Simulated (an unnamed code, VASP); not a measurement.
## Cross-check of ZrO2 between VASP and the unnamed code

Wanted: the spread between two codes on one cell, functional and k mesh. The cell is taken from a series of runs on this material, whose earlier steps may have relaxed, scaled, displaced or heated it; both programs get it as it stands.

Main program and level: unnamed code; plane waves, with VASP 6.6.1 beside it; PBE.

### Step 1. The structure

It takes space group P4_2/nmc (No. 137, tetragonal). Conventional cell: a = 3.585 Å, b = 3.585 Å, c = 5.176 Å, α = 90.00°, β = 90.00°, γ = 90.00°. Nearest to O lie 4 Zr at 2.07 to 2.36 Å. Nearest to Zr lie 8 O at 2.07 to 2.36 Å. Farther neighbours and most contacts between anions are not listed.

Coordinates:

```cif
data_structure
_symmetry_space_group_name_H-M 'P4_2/nmc:1'
_symmetry_Int_Tables_number 137
_cell_length_a 3.5845
_cell_length_b 3.5845
_cell_length_c 5.1760
_cell_angle_alpha 90.000
_cell_angle_beta 90.000
_cell_angle_gamma 90.000
_cell_volume 66.51
loop_
_atom_site_label
_atom_site_type_symbol
_atom_site_symmetry_multiplicity
_atom_site_Wyckoff_symbol
_atom_site_fract_x
_atom_site_fract_y
_atom_site_fract_z
_atom_site_occupancy
O1 O 4 d 0.00000 0.50000 0.20192 1
Zr1 Zr 2 a 0.00000 0.00000 0.00000 1
```

### Step 2. VASP: zone-centre phonons, PBE

Second derivatives magnify differences that forces hide, and they need a tight electronic threshold.

Lines of VASP's logs that name or quote its potential files are left out.

The input, INCAR:

```
SYSTEM = ZrO2
PREC = Accurate
ENCUT = 600
EDIFF = 1E-08
NELM = 120
ISMEAR = 0
SIGMA = 0.01
LREAL = .FALSE.
ALGO = Normal
GGA = PE
NBANDS = 30
LASPH = .TRUE.
LORBIT = 11
LWAVE = .FALSE.
LCHARG = .FALSE.
ISIF = 2
IBRION = 8
LEPSILON = .TRUE.
GGA_COMPAT = .FALSE.
EFERMI = MIDGAP
KPAR = 2
```

The input, POSCAR:

```
ZrO2
1.0
    3.5845385751      0.0000000000      0.0000000000
    0.0000000000      3.5845385751      0.0000000000
    0.0000000000      0.0000000000      5.1759680597
O Zr
4 2
Direct
    0.0000000000      0.5000000000      0.2019207464
    0.0000000000      0.5000000000      0.7019207464
    0.5000000000      0.0000000000      0.2980792536
    0.5000000000      0.0000000000      0.7980792536
    0.0000000000      0.0000000000      0.0000000000
    0.5000000000      0.5000000000      0.5000000000
```

The input, KPOINTS:

```
Automatic mesh
0
Gamma
8 8 6
0 0 0
```

The projector-augmented-wave data sets are O and Zr_sv (PBE family, release 64).

Command:

```console
> mpirun -np 2 vasp_std
```

Numbers of over 12 decimals in the logs are rounded to 6 here.

Log:

```text
[banner, memory and clock lines left out]
running    2 mpi-ranks, on    1 nodes
 distrk:  each k-point on    1 cores,    2 groups
 distr:  one band on    1 cores,    1 groups

 POSCAR found type information on POSCAR O Zr
 POSCAR found :  2 types and       6 ions
 LDA part: xc-table for (Slater+PW92), standard interpolation
 POSCAR, INCAR and KPOINTS ok, starting setup
 FFT: planning ... GRIDC
 FFT: planning ... GRID_SOFT
 FFT: planning ... GRID
 WAVECAR not read
 entering main loop
       N       E                     dE             d eps       ncg     rms          rms(c)
DAV:   1     0.485905719003E+03    0.48591E+03   -0.30271E+04  3600   0.184E+03
DAV:   2    -0.372600700337E+02   -0.52317E+03   -0.50462E+03  4654   0.464E+02
DAV:   3    -0.678843281557E+02   -0.30624E+02   -0.30486E+02  5250   0.109E+02
DAV:   4    -0.694376043024E+02   -0.15533E+01   -0.15516E+01  5288   0.195E+01
DAV:   5    -0.694768510033E+02   -0.39247E-01   -0.39245E-01  4640   0.267E+00    0.371E+01
DAV:   6    -0.571987888784E+02    0.12278E+02   -0.63895E+01  4340   0.508E+01    0.154E+01
DAV:   7    -0.573087786116E+02   -0.10999E+00   -0.43743E+00  5110   0.122E+01    0.877E+00
DAV:   8    -0.572914889842E+02    0.17290E-01   -0.43758E-01  4478   0.480E+00    0.904E-01
DAV:   9    -0.572848159398E+02    0.66730E-02   -0.10612E-01  4502   0.172E+00    0.536E-01
DAV:  10    -0.572858286355E+02   -0.10127E-02   -0.23890E-02  4052   0.118E+00    0.315E-01
DAV:  11    -0.572856078052E+02    0.22083E-03   -0.42613E-03  4208   0.472E-01    0.155E-01
DAV:  12    -0.572855527228E+02    0.55082E-04   -0.42815E-04  4202   0.145E-01    0.267E-02
DAV:  13    -0.572855579993E+02   -0.52765E-05   -0.39300E-05  4984   0.429E-02    0.146E-02
DAV:  14    -0.572855585296E+02   -0.53026E-06   -0.17329E-06  4500   0.772E-03    0.335E-03
DAV:  15    -0.572855585803E+02   -0.50771E-07   -0.17954E-07  4464   0.267E-03    0.559E-04
DAV:  16    -0.572855586054E+02   -0.25068E-07   -0.79214E-09  2804   0.607E-04    0.438E-04
DAV:  17    -0.572855585889E+02    0.16546E-07   -0.61452E-09  2670   0.566E-04    0.473E-05
DAV:  18    -0.572855585929E+02   -0.40145E-08   -0.20977E-09  2472   0.265E-04
   1 F= -.57285559E+02 E0= -.57285559E+02  d E =0.000000E+00
 Linear response reoptimize wavefunctions to high precision
DAV:   1    -0.572855585895E+02    0.34061E-08   -0.76413E-10  2544   0.151E-04
DAV:   2    -0.572855585896E+02   -0.93678E-10   -0.36653E-10  2466   0.892E-05
 Linear response G [H, r] |phi>, progress :
  Direction:   1
       N       E                     dE             d eps       ncg     rms
RMM:   1    -0.187462096649E+03   -0.18746E+03    0.13351E+03  7992   0.190E+02
RMM:   2    -0.185155824844E+03    0.23063E+01   -0.60296E+01  6703   0.376E+01
RMM:   3    -0.188576863201E+03   -0.34210E+01   -0.20030E+01  8297   0.131E+01
RMM:   4    -0.189097976855E+03   -0.52111E+00   -0.31674E+00  8677   0.528E+00
RMM:   5    -0.189197684213E+03   -0.99707E-01   -0.54002E-01  8830   0.196E+00
RMM:   6    -0.189214407497E+03   -0.16723E-01   -0.11296E-01  8847   0.832E-01
RMM:   7    -0.189217694613E+03   -0.32871E-02   -0.23399E-02  8868   0.365E-01
RMM:   8    -0.189218315697E+03   -0.62108E-03   -0.94360E-03  9099   0.178E-01
RMM:   9    -0.189218493975E+03   -0.17828E-03   -0.57372E-03  9059   0.940E-02
RMM:  10    -0.189218535686E+03   -0.41711E-04   -0.44452E-03  9106   0.537E-02
RMM:  11    -0.189218554082E+03   -0.18396E-04   -0.21284E-03  9016   0.326E-02
RMM:  12    -0.189218558754E+03   -0.46716E-05   -0.10862E-03  8847   0.215E-02
RMM:  13    -0.189218560389E+03   -0.16352E-05   -0.89287E-04  8785   0.154E-02
RMM:  14    -0.189218560559E+03   -0.17037E-06   -0.43338E-04  8584   0.122E-02
RMM:  15    -0.189218561806E+03   -0.12463E-05   -0.49140E-04  8437   0.104E-02
RMM:  16    -0.189218560787E+03    0.10191E-05   -0.16910E-04  8234   0.941E-03
RMM:  17    -0.189218562139E+03   -0.13524E-05   -0.25070E-04  7998   0.887E-03
RMM:  18    -0.189218562361E+03   -0.22180E-06   -0.28758E-04  7749   0.858E-03
RMM:  19    -0.189218561687E+03    0.67328E-06   -0.21988E-04  7537   0.841E-03
RMM:  20    -0.189218562119E+03   -0.43160E-06   -0.20689E-04  7353   0.832E-03
 Linear response G [H, r] |phi>, progress :
  Direction:   2
       N       E                     dE             d eps       ncg     rms
RMM:   1    -0.178767414656E+03   -0.17877E+03    0.14639E+03  7969   0.191E+02
RMM:   2    -0.180124486387E+03   -0.13571E+01   -0.71269E+01  6767   0.364E+01
RMM:   3    -0.183206697500E+03   -0.30822E+01   -0.17382E+01  7875   0.119E+01
RMM:   4    -0.183657574441E+03   -0.45088E+00   -0.31416E+00  8448   0.497E+00
RMM:   5    -0.183744115986E+03   -0.86542E-01   -0.55513E-01  8521   0.186E+00
RMM:   6    -0.183758244852E+03   -0.14129E-01   -0.11922E-01  8574   0.817E-01
RMM:   7    -0.183761448717E+03   -0.32039E-02   -0.34109E-02  8517   0.372E-01
RMM:   8    -0.183762076537E+03   -0.62782E-03   -0.94326E-03  8557   0.185E-01
[...]
RMM:   8    -0.373308987032E+00   -0.18301E-04   -0.11227E-05 18498   0.631E-03    0.105E-03
RMM:   9    -0.373317773515E+00   -0.87865E-05   -0.57241E-06 19354   0.308E-03    0.340E-04
RMM:  10    -0.373318752190E+00   -0.97867E-06   -0.52155E-06 19409   0.151E-03    0.323E-04
RMM:  11    -0.373315767538E+00    0.29847E-05   -0.24197E-06 18338   0.923E-04    0.959E-05
[...]
RMM:   5    -0.378857338409E+00   -0.16357E-03   -0.45237E-04 13120   0.644E-02    0.183E-02
RMM:   6    -0.378876183154E+00   -0.18845E-04   -0.10364E-04 14026   0.278E-02    0.883E-03
RMM:   7    -0.378869671478E+00    0.65117E-05   -0.42624E-05 13877   0.138E-02    0.552E-03
RMM:   8    -0.378862203811E+00    0.74677E-05   -0.32541E-05 13674   0.856E-03    0.870E-04
RMM:   9    -0.378864664565E+00   -0.24608E-05   -0.22144E-05 14960   0.392E-03    0.785E-04
RMM:  10    -0.378865014033E+00   -0.34947E-06   -0.18447E-05 14614   0.210E-03    0.208E-04
RMM:  11    -0.378864689655E+00    0.32438E-06   -0.16073E-05 15392   0.116E-03    0.101E-04
RMM:  12    -0.378864033138E+00    0.65652E-06   -0.98499E-06 15224   0.637E-04    0.829E-05
RMM:  13    -0.378863879558E+00    0.15358E-06   -0.85421E-06 14514   0.427E-04    0.436E-05
RMM:  14    -0.378863732719E+00    0.14684E-06   -0.60927E-06 14964   0.301E-04    0.181E-05
RMM:  15    -0.378863610376E+00    0.12234E-06   -0.48965E-06 15584   0.228E-04    0.201E-05
RMM:  16    -0.378863520138E+00    0.90238E-07   -0.38678E-06 15405   0.185E-04    0.142E-05
RMM:  17    -0.378863439446E+00    0.80691E-07   -0.30506E-06 14194   0.168E-04    0.431E-06
RMM:  18    -0.378863328590E+00    0.11086E-06   -0.18011E-06 15303   0.153E-04    0.153E-06
RMM:  19    -0.378863263430E+00    0.65160E-07   -0.99973E-07 14590   0.146E-04    0.179E-06
RMM:  20    -0.378863221963E+00    0.41467E-07   -0.57191E-07 14779   0.142E-04    0.794E-07
RMM:  21    -0.378863194715E+00    0.27248E-07   -0.27595E-07 13683   0.139E-04    0.430E-07
RMM:  22    -0.378863183050E+00    0.11664E-07   -0.17637E-07 12576   0.138E-04    0.169E-07
RMM:  23    -0.378863175987E+00    0.70632E-08   -0.10702E-07 11529   0.137E-04    0.150E-07
RMM:  24    -0.378863172754E+00    0.32331E-08   -0.75866E-08 11445   0.137E-04    0.991E-08
 first order change of Fermi-energy  -0.46999E-01
 force on displaced ion       1 direction 3 :   0.000   0.000 -13.510
 Born effective charge ion    1 direction 3 :   0.000   0.000  -2.493
 Linear response progress:
  Degree of freedom:   4/  5
       N       E                     dE             d eps       ncg     rms          rms(c)
RMM:   1    -0.741683439488E+00   -0.74168E+00    0.19888E+00  9462   0.106E+01
RMM:   2    -0.692235413918E+00    0.49448E-01   -0.16010E-01 12267   0.208E+00    0.272E-01
RMM:   3    -0.693935398401E+00   -0.17000E-02   -0.36674E-02 15349   0.640E-01    0.136E-01
RMM:   4    -0.695690297103E+00   -0.17549E-02   -0.10622E-02 18467   0.269E-01    0.656E-02
RMM:   5    -0.696014113086E+00   -0.32382E-03   -0.77778E-04 18643   0.967E-02    0.247E-02
RMM:   6    -0.695950367168E+00    0.63746E-04   -0.19153E-04 18999   0.478E-02    0.307E-03
RMM:   7    -0.695927126716E+00    0.23240E-04   -0.45324E-05 19519   0.227E-02    0.190E-03
RMM:   8    -0.695927752115E+00   -0.62540E-06   -0.18519E-05 19682   0.126E-02    0.840E-04
RMM:   9    -0.695935448870E+00   -0.76968E-05   -0.13384E-05 19739   0.755E-03    0.223E-04
RMM:  10    -0.695939142457E+00   -0.36936E-05   -0.10042E-05 20123   0.488E-03    0.298E-04
RMM:  11    -0.695941735924E+00   -0.25935E-05   -0.77772E-06 19980   0.331E-03    0.180E-04
RMM:  12    -0.695946134338E+00   -0.43984E-05   -0.51623E-06 19188   0.257E-03    0.300E-04
RMM:  13    -0.695942921907E+00    0.32124E-05   -0.38181E-06 19023   0.203E-03    0.958E-05
RMM:  14    -0.695943277303E+00   -0.35540E-06   -0.29984E-06 20471   0.152E-03    0.116E-04
RMM:  15    -0.695943050449E+00    0.22685E-06   -0.27769E-06 20230   0.120E-03    0.152E-04
RMM:  16    -0.695943525452E+00   -0.47500E-06   -0.18855E-06 19725   0.980E-04    0.161E-04
RMM:  17    -0.695944182829E+00   -0.65738E-06   -0.14032E-06 19952   0.821E-04    0.162E-04
RMM:  18    -0.695945190025E+00   -0.10072E-05   -0.11796E-06 18669   0.707E-04    0.148E-04
 first order change of Fermi-energy  -0.53174E-05
 force on displaced ion       5 direction 1 :  -9.043   0.000   0.001
 Born effective charge ion    5 direction 1 :   5.769   0.000   0.000
 Linear response progress:
  Degree of freedom:   5/  5
       N       E                     dE             d eps       ncg     rms          rms(c)
RMM:   1    -0.802490719199E+00   -0.80249E+00    0.17955E+00  7811   0.101E+01
RMM:   2    -0.759207792774E+00    0.43283E-01   -0.13282E-01  9395   0.203E+00    0.285E-01
RMM:   3    -0.760831528123E+00   -0.16237E-02   -0.42283E-02 12161   0.685E-01    0.163E-01
RMM:   4    -0.763060570129E+00   -0.22290E-02   -0.12620E-02 12896   0.335E-01    0.834E-02
RMM:   5    -0.763624133585E+00   -0.56356E-03   -0.96445E-04 14517   0.110E-01    0.518E-02
RMM:   6    -0.763851555851E+00   -0.22742E-03   -0.21565E-04 13272   0.619E-02    0.437E-03
RMM:   7    -0.763801308803E+00    0.50247E-04   -0.64857E-05 14788   0.272E-02    0.380E-03
RMM:   8    -0.763778806344E+00    0.22502E-04   -0.15091E-05 14866   0.137E-02    0.179E-03
RMM:   9    -0.763776993514E+00    0.18128E-05   -0.28934E-06 15263   0.695E-03    0.113E-03
RMM:  10    -0.763777613966E+00   -0.62045E-06   -0.35561E-06 15149   0.406E-03    0.361E-04
RMM:  11    -0.763777698915E+00   -0.84949E-07   -0.25576E-06 15696   0.229E-03    0.822E-05
RMM:  12    -0.763776942090E+00    0.75683E-06   -0.64050E-07 15605   0.141E-03    0.935E-05
RMM:  13    -0.763776808456E+00    0.13363E-06   -0.57334E-07 15806   0.941E-04    0.727E-05
RMM:  14    -0.763776836608E+00   -0.28151E-07    0.34525E-07 15365   0.698E-04    0.210E-04
[...]
RMM:  28    -0.763776594006E+00   -0.10120E-08    0.12236E-06 13247   0.230E-04    0.367E-07
RMM:  29    -0.763776595673E+00   -0.16669E-08    0.11813E-06 12153   0.230E-04    0.144E-07
RMM:  30    -0.763776597994E+00   -0.23216E-08    0.12005E-06 12874   0.229E-04    0.166E-07
RMM:  31    -0.763776589473E+00    0.85214E-08    0.12660E-06 11244   0.229E-04    0.340E-07
RMM:  32    -0.763776596980E+00   -0.75066E-08    0.11794E-06 11032   0.229E-04    0.206E-07
RMM:  33    -0.763776596215E+00    0.76444E-09    0.11672E-06 10768   0.229E-04    0.255E-07
RMM:  34    -0.763776593975E+00    0.22397E-08    0.12438E-06 10644   0.229E-04    0.205E-07
RMM:  35    -0.763776592537E+00    0.14385E-08    0.12175E-06 10492   0.229E-04    0.241E-07
 first order change of Fermi-energy   0.29886E+00
 force on displaced ion       5 direction 3 :   0.000   0.000 -24.816
 Born effective charge ion    5 direction 3 :   0.000   0.000   4.985
 Born effective charges drift removed
 Linear response finished
```

Hardware: 2 MPI ranks of Intel Xeon 6975P-C (Granite Rapids), shared host.

[end of part 1 of 3]

[Lines on the potential files, build, host, timing and source positions are cut from VASP's logs without a mark.]

[Logs are printed without paths, hosts, clocks, repeated set-up lines and the standing remarks that a program may print on its own settings, such as how far it seeks lower states.]

[Hosts, paths, dates, database ids (printed as entryN), source tags and the programs' standing remarks are cut or masked in the printed files.]

[VASP runs that did not converge can be left out without a line of their own.]
